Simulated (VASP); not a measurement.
# EuCuSb (P6_3/mmc) in VASP: further runs, part 2 of 2

VASP 6.6.1. Earlier steps stand in the parts before.

## Step 3: Single point, PBEsol, collinear spin, ferromagnetic start

This run uses another cell than the first one, of 24.76 Å³/atom.

The input, INCAR:

```
  PREC = Accurate
  ENCUT = 520
  EDIFF = 1E-6
  ISMEAR = -1
  SIGMA = 0.05
  LREAL = False
  LASPH = True
  NELM = 150
  ALGO = Normal
  ISIF = 2
  LWAVE = False
  LCHARG = False
  ISPIN = 2
  MAGMOM = 7 7 0 0 0.6 0.6
  LORBIT = 11
  LMAXMIX = 6
  GGA = PS
  NBANDS = 46
```

The input, KPOINTS:

```
regular mesh
0
Gamma
  7 7 3
```

The input, POSCAR:

```
EuCuSb
1.0
    4.4738400720      0.0000000000      0.0000000000
   -2.2369200360      3.8744591548      0.0000000000
    0.0000000000      0.0000000000      8.5702104800
Eu Sb Cu
2 2 2
Direct
    0.0000000000      0.0000000000      0.5000000000
    0.0000000000      0.0000000000      0.0000000000
    0.6666666667      0.3333333333      0.7500000000
    0.3333333333      0.6666666667      0.2500000000
    0.6666666667      0.3333333333      0.2500000000
    0.3333333333      0.6666666667      0.7500000000
```

Potentials or basis: VASP PAW PBE potentials, release 64 (Eu, Sb, Cu).

Command:

```bash
> cat potpaw_PBE.64/Eu/POTCAR potpaw_PBE.64/Sb/POTCAR potpaw_PBE.64/Cu/POTCAR > POTCAR
> mpirun -np 1 vasp_std > vasp.out
```

OUTCAR:

```text
PREC = Accurate
   ENCUT = 520
   EDIFF = 1E-6
   ISMEAR = -1
   LREAL = False
   LASPH = True
   NELM = 150
   ISIF = 2
   ISPIN = 2
   LORBIT = 11
   GGA = PS

 ion  position               nearest neighbor table
   1  0.000  0.000  0.500-   3 3.36   4 3.36   4 3.36   3 3.36   3 3.36   4 3.36
   2  0.000  0.000  0.000-   3 3.36   4 3.36   4 3.36   3 3.36   3 3.36   4 3.36
   3  0.667  0.333  0.750-   6 2.58   6 2.58   6 2.58   1 3.36   2 3.36   1 3.36   2 3.36   1 3.36
                             2 3.36
   4  0.333  0.667  0.250-   5 2.58   5 2.58   5 2.58   1 3.36   2 3.36   2 3.36   1 3.36   2 3.36
                             1 3.36
   5  0.667  0.333  0.250-   4 2.58   4 2.58   4 2.58
   6  0.333  0.667  0.750-   3 2.58   3 2.58   3 2.58

  LATTYP: Found a hexagonal cell.
 ALAT       =     4.4738400720
 C/A-ratio  =     1.9156273676

  Lattice vectors:

 A1 = (   4.4738400720,   0.0000000000,   0.0000000000)
 A2 = (  -2.2369200360,   3.8744591548,   0.0000000000)
 A3 = (   0.0000000000,   0.0000000000,   8.5702104800)

Analysis of symmetry for initial positions (statically):
=====================================================================
 Subroutine PRICEL returns:
 Original cell was already a primitive cell.

 Routine SETGRP: Setting up the symmetry group for a
 hexagonal supercell.

 Subroutine GETGRP returns: Found 24 space group operations
 (whereof 12 operations were pure point group operations)
 out of a pool of 24 trial point group operations.

The static configuration has the point symmetry D_3d.
 The point group associated with its full space group is D_6h.

Analysis of symmetry for dynamics (positions and initial velocities):
=====================================================================
 Subroutine PRICEL returns:
 Original cell was already a primitive cell.

 Routine SETGRP: Setting up the symmetry group for a
 hexagonal supercell.

 Subroutine GETGRP returns: Found 24 space group operations
 (whereof 12 operations were pure point group operations)
 out of a pool of 24 trial point group operations.

The dynamic configuration has the point symmetry D_3d.
 The point group associated with its full space group is D_6h.

Analysis of structural, dynamic, and magnetic symmetry:
=====================================================================
 Subroutine PRICEL returns:
 Original cell was already a primitive cell.

 Routine SETGRP: Setting up the symmetry group for a
 hexagonal supercell.

 Subroutine GETGRP returns: Found 24 space group operations
 (whereof 12 operations were pure point group operations)
 out of a pool of 24 trial point group operations.

The overall configuration has the point symmetry D_3d.
 The point group associated with its full space group is D_6h.

 Subroutine INISYM returns: Found 24 space group operations
[... 94 lines left out ...]
   ENCUT  =  520.0 eV  38.22 Ry    6.18 a.u.   8.32  8.32 15.93*2*pi/ulx,y,z
   NELM   =    150;   NELMIN=  2; NELMDL= -5     # of ELM steps
   EDIFF  = 0.1E-05   stopping-criterion for ELM
   LREAL  =      F    real-space projection
   EDIFFG = 0.1E-04   stopping-criterion for IOM
   NSW    =      0    number of steps for IOM
   IBRION =     -1    ionic relax: 0-MD 1-quasi-New 2-CG
   NFREE  =      0    steps in history (QN), initial steepest desc. (CG)
   ISIF   =      2    stress and relaxation
   ISYM   =      2    0-nonsym 1-usesym 2-fastsym
   POTIM  = 0.5000    time-step for ionic-motion
   TEBEG  =    0.0;   TEEND  =   0.0 temperature during run
   PSTRESS=    0.0 pullay stress
   NELECT =      66.0000    total number of electrons
   NUPDOWN=      -1.0000    fix difference up-down
   EMIN   =  10.00;   EMAX   =-10.00  energy-range for DOS
   EFERMI =   0.00;   METHOD = LEGACY
   ISMEAR =    -1;   SIGMA  =   0.05  broadening in eV -4-tet -1-fermi 0-gaus
   EFERMI_NEDOS =   21; number of points for ismear=-14 and -15
   IALGO  =     38    algorithm
   IMIX   =      4    mixing-type and parameters
     AMIX     =   0.40;   BMIX     =  1.00
     AMIX_MAG =   1.60;   BMIX_MAG =  1.00
  volume/ion in A,a.u.               =      24.76       167.08
  Fermi-wavevector in a.u.,A,eV,Ry     =   1.249190  2.360627 21.231557  1.560475
  Thomas-Fermi vector in A             =   2.383242
   LORBIT       =     11    0 simple, 1 ext, 2 COOP (PROOUT), +10 PAW based schemes
   GGA     = PS    functional components
   LHFCALC =     F    Hartree Fock is set to
   AEXX    =    0.0000 exact exchange contribution
   IVDW    =     0    specifies the selected vdW correction
   LEPSILON=     F    determine dielectric tensor
   LRPA    =     F    only Hartree local field effects (RPA)
 spin polarized calculation
  energy-cutoff  :      520.00
  volume of cell :      148.55
 maximum number of plane-waves:      4020
 NGX is ok and might be reduce to    36
   NGX = 17   NGY = 17   NGZ = 31

 number of electron      66.0000013 magnetization      14.0356909

 Free energy of the ion-electron system (eV)
  ---------------------------------------------------
  ext. energy  EPLUGINS =         0.00000000
  ---------------------------------------------------
  free energy    TOTEN  =       -45.51689588 eV

  energy without entropy =      -45.47149736  energy(sigma->0) =      -45.49419662

 E-fermi :   5.3486     XC(G=0): -10.3571

 val. band max:        5.3417809866   @ k =   0.4286  -0.0000   0.0000
 cond. band min:       5.3507634562   @ k =   0.1429  -0.0000   0.0000
 fundamental gap:      0.0089824696
 Fermi energy:         5.3486440514

 spin component 1

 k-point     1 :       0.0000    0.0000    0.0000
  band No.  band energies     occupation
      1     -36.0323      1.00000
      2     -36.0289      1.00000
      3     -14.9292      1.00000
      4     -14.7901      1.00000
      5     -14.7623      1.00000
      6     -14.7623      1.00000
[... 757 lines left out ...]
     44       8.3999      0.00000
     45       8.4801      0.00000
 Fermi energy:         5.3486440514

 spin component 2

 k-point     1 :       0.0000    0.0000    0.0000
  band No.  band energies     occupation
      1     -32.9789      1.00000
      2     -32.9741      1.00000
      3     -12.7586      1.00000
      4     -12.5526      1.00000
      5     -12.5182      1.00000
      6     -12.5182      1.00000
[... 757 lines left out ...]
     44       9.9816      0.00000
     45      10.0199      0.00000
 [bands above 45 left out]

------------------------ aborting loop because EDIFF is reached ----------------------------------------

  FORCE on cell =-STRESS in cart. coord.  units (eV):
  Direction    XX          YY          ZZ          XY          YZ          ZX
  --------------------------------------------------------------------------------------
  -------------------------------------------------------------------------------------
  Total       -3.0230700     -3.0230700     -3.0261385      0.0000000      0.0000000      0.0000000
  in kB      -32.6043659    -32.6043659    -32.6374597      0.0000000      0.0000000      0.0000000
  external PRESSURE =     -32.6153972 kB  Pullay stress =       0.0000000 kB

 VOLUME and BASIS-vectors are now :
 -----------------------------------------------------------------------------
  energy-cutoff  :      520.00
  volume of cell :      148.55
      direct lattice vectors                 reciprocal lattice vectors
     4.473840072  0.000000000  0.000000000     0.223521624  0.129050270  0.000000000
    -2.236920036  3.874459155  0.000000000     0.000000000  0.258100540  0.000000000
     0.000000000  0.000000000  8.570210480     0.000000000  0.000000000  0.116683249

 POSITION                                       TOTAL-FORCE (eV/Angst)
 -----------------------------------------------------------------------------------
      0.00000      0.00000      4.28511        -0.000000      0.000000     -0.000000
      0.00000      0.00000      0.00000        -0.000000      0.000000     -0.000000
      2.23692      1.29149      6.42766         0.000000      0.000000     -0.000000
     -0.00000      2.58297      2.14255        -0.000000      0.000000     -0.000000
      2.23692      1.29149      2.14255        -0.000000      0.000000      0.000000
     -0.00000      2.58297      6.42766        -0.000000     -0.000000     -0.000000
 -----------------------------------------------------------------------------------
    total drift:                               -0.000000      0.000000     -0.000000

  FREE ENERGIE OF THE ION-ELECTRON SYSTEM (eV)
  ---------------------------------------------------
  free  energy   TOTEN  =       -45.5168958847 eV

  energy  without entropy=      -45.4714973643  energy(sigma->0) =      -45.49419662

 total charge

# of ion       s       p       d       f       tot
--------------------------------------------------
    1        2.028   5.714   0.329   6.613  14.685
    2        2.028   5.714   0.329   6.613  14.685
    3        1.095   1.390   0.034   0.000   2.519
    4        1.095   1.390   0.034   0.000   2.519
    5        0.440   0.331   9.197   0.000   9.968
    6        0.440   0.331   9.197   0.000   9.968
--------------------------------------------------
tot          7.127  14.869  19.121  13.227  54.344

 magnetization (x)

# of ion       s       p       d       f       tot
--------------------------------------------------
    1       -0.009  -0.098   0.097   6.589   6.579
    2       -0.009  -0.098   0.097   6.589   6.579
    3       -0.007  -0.042   0.006   0.000  -0.043
    4       -0.007  -0.042   0.006   0.000  -0.043
    5       -0.001   0.015  -0.012   0.000   0.001
    6       -0.001   0.015  -0.012   0.000   0.001
--------------------------------------------------
tot         -0.035  -0.250   0.181  13.179  13.075
```

Run time: 7.2 min. Hardware: 1 thread of Intel Xeon Platinum 8488C (Sapphire Rapids), shared host; peak memory 0.46 GiB.

What came out:

```yaml
Free_energy: -45.5169 eV
Pressure: -3.3 GPa
Band_gap_on_the_k_mesh: zero (filled and empty bands overlap)
Net_moment: 14.04 μB per cell
Site_moments: Eu +6.58; Sb -0.04; Cu +0.00 μB
Valence_electrons_inside_the_program's_atomic_spheres: Eu 14.69; Sb 2.52; Cu 9.97
```

Caveat: the cell stands under tension; the PAW data sets were made with another functional, which shifts forces and pressure a little; spin-orbit coupling is left out, which moves the levels of the heavy elements; semilocal functionals describe open f shells poorly, which spoils levels, moments and volumes. The state reached can hang on the start; a lower one may exist.

The gap in the log of VASP goes by the Fermi energy; the results here count the filled bands.